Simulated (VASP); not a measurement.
# Ag5P3H3O12 (a cell with a defect) in VASP: notebook, part 3 of 3

VASP 6.6.1.

### Step 5. Single point, PBE+D3(BJ)

The input, INCAR:

```
PREC = Accurate
ENCUT = 520
EDIFF = 1E-7
ISMEAR = -1
SIGMA = 0.05
LREAL = Auto
LASPH = T
NELM = 100
ALGO = Normal
ISIF = 2
LWAVE = F
LCHARG = F
GGA = PE
IVDW = 12
NBANDS = 90
```

The input, KPOINTS:

```
regular mesh
0
Gamma
  2 2 1
```

The input, POSCAR:

```
Ag5P3H3O12
1.0
    6.1900000000      0.0000000000      0.0000000000
   -3.0950000000      5.3606970000      0.0000000000
    0.0000000000      0.0000000000      9.0150000000
Ag H P O
5 3 3 12
Direct
    0.9370353453      0.0834406421      0.3308264004
    0.9206410758      0.8342385328      0.6690404881
    0.1929059101      0.0936631934      0.0027953411
    0.2194463315      0.4046115645      0.6644148641
    0.5477615141      0.7731643852      0.0125679423
    0.6513760090      0.4006195463      0.1790238491
    0.7247627149      0.2302685640      0.4860565724
    0.6634365813      0.4212511918      0.8472545757
    0.5328928653      0.5487905770      0.3435607321
    0.5076601948      0.0257242668      0.6950859678
    0.9952206516      0.5157724826     -0.0010427066
    0.2855297265      0.4392339280      0.4266112035
    0.5870556876      0.8420919892      0.7558180810
    0.1741226321      0.7422355712      0.0959068220
    0.6020169860      0.7677173323      0.2484082085
    0.0916671555      0.3763876227      0.9062451470
    0.2762090748      0.8714165341      0.6040488075
    0.4809377524      0.3228124999      0.2425845813
    0.7624974446      0.1904229991      0.5755407654
    0.8478435875      0.5902590652      0.8780033278
    0.6760446394      0.5562896019      0.4813643927
    0.8252277149      0.2678383054      0.0962063228
    0.4411959730      0.1877554355      0.7979034942
```

On the command line:

```console
$ cat potpaw_PBE.64/Ag/POTCAR potpaw_PBE.64/H/POTCAR potpaw_PBE.64/P/POTCAR potpaw_PBE.64/O/POTCAR > POTCAR
$ mpirun -np 1 vasp_std > vasp.out
```

It took 1.9 min on 1 thread of Intel Xeon 6975P-C (Granite Rapids), shared host; peak memory 0.42 GiB.

Results (log left out):

| Property | Result |
| --- | --- |
| Free energy | -128.1718 eV |
| Pressure | 2.1 GPa |
| Largest force | 5.922 eV/Å |
| Dispersion energy per atom | -0.176 eV |

Forces on the atoms (eV/Å):
```
Ag   0.632  1.178 -0.121
Ag   0.132  0.480 -0.777
Ag  -0.581  0.019  0.626
Ag  -0.210  0.272  0.098
Ag   0.444  0.611 -0.887
H   -0.769 -2.350  0.659
H   -2.451  1.548 -3.484
H    0.899  0.585  0.173
P   -0.723 -2.815  3.769
P    0.523 -0.172 -2.024
P   -0.397 -3.099  1.810
O   -3.635 -1.466 -0.427
O    0.170  0.654  1.556
O   -1.057 -0.395 -1.101
O    0.156  2.406 -0.848
O    2.886  0.522 -2.514
O   -0.687 -0.331 -1.061
O    2.446  0.526 -2.541
O    0.562 -1.996  5.547
O   -1.055 -1.428  1.237
O    2.402  1.548  0.015
O   -1.778  2.512  0.387
O    2.089  1.194 -0.091
```

Stress tensor (GPa, compression positive):
```
 4.28 -0.48  0.44
-0.48 -1.28  0.37
 0.44  0.37  3.18
```

Levels at points of the mesh, in eV from the Fermi level:
| k point | band 70 | band 71 | band 72 | band 73 | band 74 | band 75 | band 76 | band 77 |
| --- | --- | --- | --- | --- | --- | --- | --- | --- |
| (0.00, 0.00, 0.00) | -0.61 | -0.22 | -0.20 | 0.00 | 1.45 | 3.64 | 4.00 | 5.30 |
| (0.50, 0.00, 0.00) | -0.54 | -0.36 | -0.23 | -0.02 | 2.96 | 3.39 | 3.88 | 4.37 |
| (0.00, 0.50, 0.00) | -0.53 | -0.34 | -0.16 | -0.04 | 2.88 | 3.36 | 3.85 | 4.54 |
| (0.50, 0.50, 0.00) | -0.45 | -0.37 | -0.25 | 0.05 | 2.90 | 3.62 | 4.15 | 4.26 |

Caveat: the k points lie up to 0.70 Å⁻¹ apart; an odd number of electrons without spin polarisation forces a metal; a magnetic or distorted state may lie lower.

### Step 6. Single point, PBE+D3(BJ)

The input, INCAR:

```
SYSTEM = Ag5P3H3O12
PREC     = Accurate       ! precision mode
ENCUT    = 520            ! plane-wave cutoff, eV
EDIFF    = 1E-6           ! SCF threshold, eV
ISMEAR   = -1             ! smearing method
SIGMA    = 0.05           ! smearing width, eV
LREAL    = Auto         
LASPH    = .True.         ! aspherical terms in the spheres
NELM     = 100            ! most SCF steps
ALGO     = Normal         ! electronic algorithm
ISIF     = 2              ! what is computed and relaxed
LWAVE    = .False.        ! write WAVECAR
LCHARG   = .True.         ! write CHGCAR
GGA      = PE             ! functional
IVDW     = 12             ! dispersion correction
LELF     = .True.         ! ELF
LVHAR    = .True.       
NBANDS   = 90             ! bands
```

The input, KPOINTS:

```
Automatic mesh
0
Gamma
  2 2 1
  0 0 0
```

The input, POSCAR:

```
Ag5P3H3O12
1.0
    6.1900000000      0.0000000000      0.0000000000
   -3.0950000000      5.3606970000      0.0000000000
    0.0000000000      0.0000000000      9.0150000000
Ag H P O
5 3 3 12
Direct
    0.9413006477      0.0844106653      0.3307265668
    0.9103209634      0.8339214098      0.6694620078
    0.2043781766      0.0994833321     -0.0012978369
    0.2329177278      0.4127821438      0.6632723239
    0.5467815423      0.7728845708      0.0201552967
    0.6306625303      0.2506950122      0.1956184138
    0.6528826185      0.2574292112      0.5083527454
    0.6633640173      0.3981012171      0.8347310039
    0.5161992881      0.5409930835      0.3533444260
    0.5189526851      0.0225903460      0.6936106489
    0.9676619657      0.4805904904      0.0005435385
    0.2435522093      0.4667490067      0.4118358292
    0.5976864058      0.8422225692      0.7615640599
    0.1601520742      0.7082847622      0.0830726567
    0.6190603111      0.8005115753      0.2549972268
    0.1147530050      0.3786821005      0.8922129784
    0.2485464901      0.8560267443      0.5980476983
    0.4917645200      0.3238198316      0.2351525236
    0.7378615777      0.1770478727      0.5848031059
    0.8377219015      0.5737313637      0.8766167499
    0.7004904968      0.5767160502      0.4763948974
    0.7839641253      0.2617570066      0.0876095397
    0.4634376086      0.1905908877      0.8074542429
```

Potentials or basis: VASP PAW PBE potentials, release 64 (Ag, H, P, O).

On the command line:

```console
$ cat potpaw_PBE.64/Ag/POTCAR potpaw_PBE.64/H/POTCAR potpaw_PBE.64/P/POTCAR potpaw_PBE.64/O/POTCAR > POTCAR
$ mpirun -np 1 vasp_std > vasp.out
```

It took 1.9 min on 1 thread of Intel Xeon 6975P-C (Granite Rapids), shared host; peak memory 0.42 GiB.

The run converged. Its results:

```yaml
Free_energy: -129.2491 eV
Pressure: -3.8 GPa
Largest_force: 5.494 eV/Å
Dispersion_energy_per_atom: -0.176 eV
```

Forces in eV/Å, atoms in the order of the input:
```
Ag   1.099  1.692  0.451
Ag   0.892  0.703 -0.096
Ag  -0.532 -0.393  0.888
Ag  -0.438  0.028 -0.465
Ag   0.464  0.077 -0.725
H   -1.270  1.794 -0.286
H    2.315  0.045  1.612
H    0.251  0.529  0.523
P   -0.670 -0.211 -2.346
P   -4.548 -3.080 -0.101
P    2.105  1.022 -4.397
O    1.817 -0.542 -0.716
O   -0.742  0.310  0.931
O   -0.594  0.803  0.493
O   -0.119 -2.950  1.415
O   -1.156  0.217  1.801
O    2.860  2.203  1.853
O   -0.289  0.444  1.298
O   -2.409  1.963 -2.815
O   -0.024 -1.000  1.270
O   -0.118 -0.892 -0.308
O   -0.803 -1.971  1.684
O    1.909 -0.791 -1.965
```

Stress tensor (GPa, compression positive):
```
-5.08  3.17 -0.20
 3.17 -3.22 -1.74
-0.20 -1.74 -2.95
```

Levels at points of the mesh, in eV from the Fermi level:
```csv
k point,band 70,band 71,band 72,band 73,band 74,band 75
"(0.00, 0.00, 0.00)",-0.46,-0.21,-0.14,-0.06,1.56,3.75
"(0.50, 0.00, 0.00)",-0.52,-0.24,-0.18,0.01,3.14,3.59
"(0.00, 0.50, 0.00)",-0.44,-0.35,-0.13,0.05,3.09,3.72
"(0.50, 0.50, 0.00)",-0.46,-0.42,-0.18,-0.04,3.03,3.93
```

Caveat: the k points lie up to 0.70 Å⁻¹ apart; an odd number of electrons without spin polarisation forces a metal; a magnetic or distorted state may lie lower.
